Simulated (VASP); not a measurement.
# Settings for CdTe: excitons by G0W0 and the Bethe-Salpeter equation

CdTe, F-43m (no. 216), 2 atoms in the cell. PBE, G0W0 and BSE; PAW potentials Te_GW, Cd_GW (PBE set). VASP 6.6.1.

Wanted: first bright excitation within 0.05 eV; spectrum broadened by 0.3 eV (imaginary part of ε) within 12 %.

GW step before the BSE: G0W0.

POSCAR:
```
CdTe
1.0
    0.0000000000      3.2050000000      3.2050000000
    3.2050000000      0.0000000000      3.2050000000
    3.2050000000      3.2050000000      0.0000000000
Te Cd
1 1
Direct
    0.7500000000      0.7500000000      0.7500000000
    0.0000000000      0.0000000000      0.0000000000
```

The series start from Conduction bands in the pairs: 4; Valence bands in the pairs: 3; Largest pair energy (eV): 25; Grid for exchange-like terms: Normal; Cutoff of the response function (eV): 120; Bands in all (NBANDS): 69; Frequency points: 48; k mesh: 3 × 3 × 3. Each series keeps the choices made before it, and each single choice may use up half of a tolerance.

## Conduction bands in the pairs

| Conduction bands in the pairs | First bright excitation (eV) | Spectrum broadened by 0.3 eV (imaginary part of ε), largest deviation against the largest value | Time (s) |
|---|---|---|---|
| 1 | 1.498 | 12 % | 15 |
| 2 | 1.496 | 5.3 % | 15 |
| 4 | 1.495 | 2.8 % | 16 |
| 8 (reference) | 1.494 | 0 % | 16 |

## Valence bands in the pairs

| Valence bands in the pairs | First bright excitation (eV) | Spectrum broadened by 0.3 eV (imaginary part of ε), largest deviation against the largest value | Time (s) |
|---|---|---|---|
| 1 | 1.498 | 67 % | 15 |
| 2 | 1.497 | 33 % | 15 |
| 3 | 1.496 | 0.52 % | 15 |
| 4 | 1.496 | 0.19 % | 15 |
| 6 (reference) | 1.496 | 0 % | 16 |

## Largest pair energy (eV)

| Largest pair energy (eV) | First bright excitation (eV) | Spectrum broadened by 0.3 eV (imaginary part of ε), largest deviation against the largest value | Time (s) |
|---|---|---|---|
| 9 | 1.496 | 1.1 % | 15 |
| 13 | 1.496 | 0.029 % | 15 |
| 18 | 1.496 | 0.017 % | 16 |
| 25 (reference) | 1.496 | 0 % | 15 |

## Grid for exchange-like terms

| Grid for exchange-like terms | First bright excitation (eV) | Spectrum broadened by 0.3 eV (imaginary part of ε), largest deviation against the largest value | Time (s) |
|---|---|---|---|
| Normal | 1.496 | 0 % | 15 |
| Fast | 1.496 | 0.013 % | 15 |

## Cutoff of the response function (eV)

| Cutoff of the response function (eV) | First bright excitation (eV) | Spectrum broadened by 0.3 eV (imaginary part of ε), largest deviation against the largest value | Time (s) |
|---|---|---|---|
| 50 | 1.400 | 14 % | 13 |
| 80 | 1.475 | 3.2 % | 15 |
| 120 | 1.496 | 0.2 % | 15 |
| 160 (reference) | 1.495 | 0 % | 19 |

## Bands in all (NBANDS)

| Bands in all (NBANDS) | First bright excitation (eV) | Spectrum broadened by 0.3 eV (imaginary part of ε), largest deviation against the largest value | Time (s) |
|---|---|---|---|
| 33 | 1.576 | 17 % | 16 |
| 49 | 1.520 | 8.9 % | 16 |
| 69 | 1.475 | 2 % | 15 |
| 109 (reference) | 1.462 | 0 % | 18 |

## Frequency points

| Frequency points | First bright excitation (eV) | Spectrum broadened by 0.3 eV (imaginary part of ε), largest deviation against the largest value | Time (s) |
|---|---|---|---|
| 24 | 1.380 | 16 % | 37 |
| 48 | 1.475 | 1.7 % | 15 |
| 72 (reference) | 1.485 | 0 % | 21 |

## k mesh

| k mesh | First bright excitation (eV) | Spectrum broadened by 0.3 eV (imaginary part of ε), largest deviation against the largest value | Time (s) |
|---|---|---|---|
| 2 × 2 × 2 | 1.422 | 1523 % | 15 |
| 3 × 3 × 3 | 1.475 | 336 % | 15 |
| 4 × 4 × 4 | 1.490 | 106 % | 36 |
| 5 × 5 × 5 | 1.502 | 31 % | 72 |
| 6 × 6 × 6 (reference) | 1.514 | 0 % | 152 |

## Question

The rows run from the loosest to the tightest (no order: grid for exchange-like terms). For each series: choose the loosest value from which every tighter one stays within half of the tolerance; where there is no order, keep the first row unless others stay within half of the tolerance and are at least 30 % faster, and then take the fastest.

## Answer

- Conduction bands in the pairs: 2
- Valence bands in the pairs: 3
- Largest pair energy (eV): 9
- Grid for exchange-like terms: Normal
- Cutoff of the response function (eV): 80
- Bands in all (NBANDS): 69
- Frequency points: 48
- k mesh: 6 × 6 × 6, the tightest run, since the next looser one already misses (convergence isn't shown beyond it)

## All choices together

| Input | First bright excitation (eV) | Spectrum broadened by 0.3 eV (imaginary part of ε), largest deviation against the largest value | Time (s) |
|---|---|---|---|
| coarsest mesh, default bands (naive) | 1.435 | 1524 % | 12 |
| chosen settings | 1.514 | 11 % | 169 |
| reference settings throughout | 1.532 | 0 % | 771 |

The chosen settings stay within the tolerance of the reference run, but the reference itself isn't shown to be converged in: k mesh.

1 cheaper combination failed this check first and made the worst setting one step tighter.

## The input

INCAR.step1:
```
SYSTEM = CdTe
PREC = Accurate ; ENCUT = 200
ISMEAR = 0 ; SIGMA = 0.02
EDIFF = 1E-8 ; LASPH = .True.
KPAR = 4 ; LWAVE = .True.
LCHARG = .False.
```

INCAR.step2, as INCAR.step1 but for:
```
- EDIFF = 1E-8
+ EDIFF = 1E-7
+ ALGO = Exact
+ NELM = 1
+ LOPTICS = .True.
+ ISTART = 1
+ NBANDS = 69
+ NEDOS = 2000
```

INCAR.step3:
```
SYSTEM = CdTe
PREC = Accurate ; ENCUT = 200
ISMEAR = 0 ; SIGMA = 0.02
LASPH = .True. ; KPAR = 4
LWAVE = .True. ; LCHARG = .False.
ALGO = EVGW0 ; NELMGW = 1
ISTART = 1 ; NBANDS = 69
ENCUTGW = 80 ; NOMEGA = 48
NBANDSGW = 25 ; PRECFOCK = Fast
```

INCAR.step4:
```
SYSTEM = CdTe
PREC = Accurate ; ENCUT = 200
ISMEAR = 0 ; SIGMA = 0.02
LASPH = .True. ; KPAR = 4
LWAVE = .False. ; LCHARG = .False.
ALGO = BSE ; NBANDS = 69
NBANDSO = 3 ; NBANDSV = 4
IBSE = 2 ; NBSEEIG = 4
ENCUTGW = 80 ; PRECFOCK = Normal
ANTIRES = 0 ; OMEGAMAX = 9
CSHIFT = 0.15 ; NOMEGA = 1000
ISTART = 1
```

KPOINTS:
```
Automatic mesh
0
Gamma
  6 6 6
  0 0 0
```

Commands (each step's output is kept before the next begins):
```
cat potpaw_PBE.64/Te_GW/POTCAR potpaw_PBE.64/Cd_GW/POTCAR > POTCAR
cp INCAR.step1 INCAR
mpirun -np 4 vasp_std > vasp.out
cp INCAR.step2 INCAR
mpirun -np 4 vasp_std > vasp.out
cp INCAR.step3 INCAR
mpirun -np 4 vasp_std > vasp.out
cp INCAR.step4 INCAR
mpirun -np 4 vasp_std > vasp.out
```

Limits: The 6×6×6 mesh is coarse for a spectrum: peaks stand apart that a denser mesh merges, and ε at zero frequency can be far too high in small-gap crystals; the k mesh sets how far the pair can spread, so a weakly bound exciton's binding is too large on it; spin-orbit coupling is left out, which can matter with atoms this heavy; bands, mesh and cutoff of the G0W0 step are small, so absolute energies aren't converged.

The chosen input took VASP 6.6.1 169 s on 4 cores (Intel Xeon Platinum 8375C @ 2.90GHz (Ice Lake)), a shared host.

## An input that fails: no orbital derivatives

VASP's message: WAVEDER is missing or contains insufficient number of bands for this calculation, which will result in incorrect transitions and dielectric function. You should redo the groundstate calculation with LOPTICS = .TRUE. If you wish to proceed anyway, you can set IDIOT = 0.

Changed tags against the starting input:
```
(step 2)
- LOPTICS = True
```
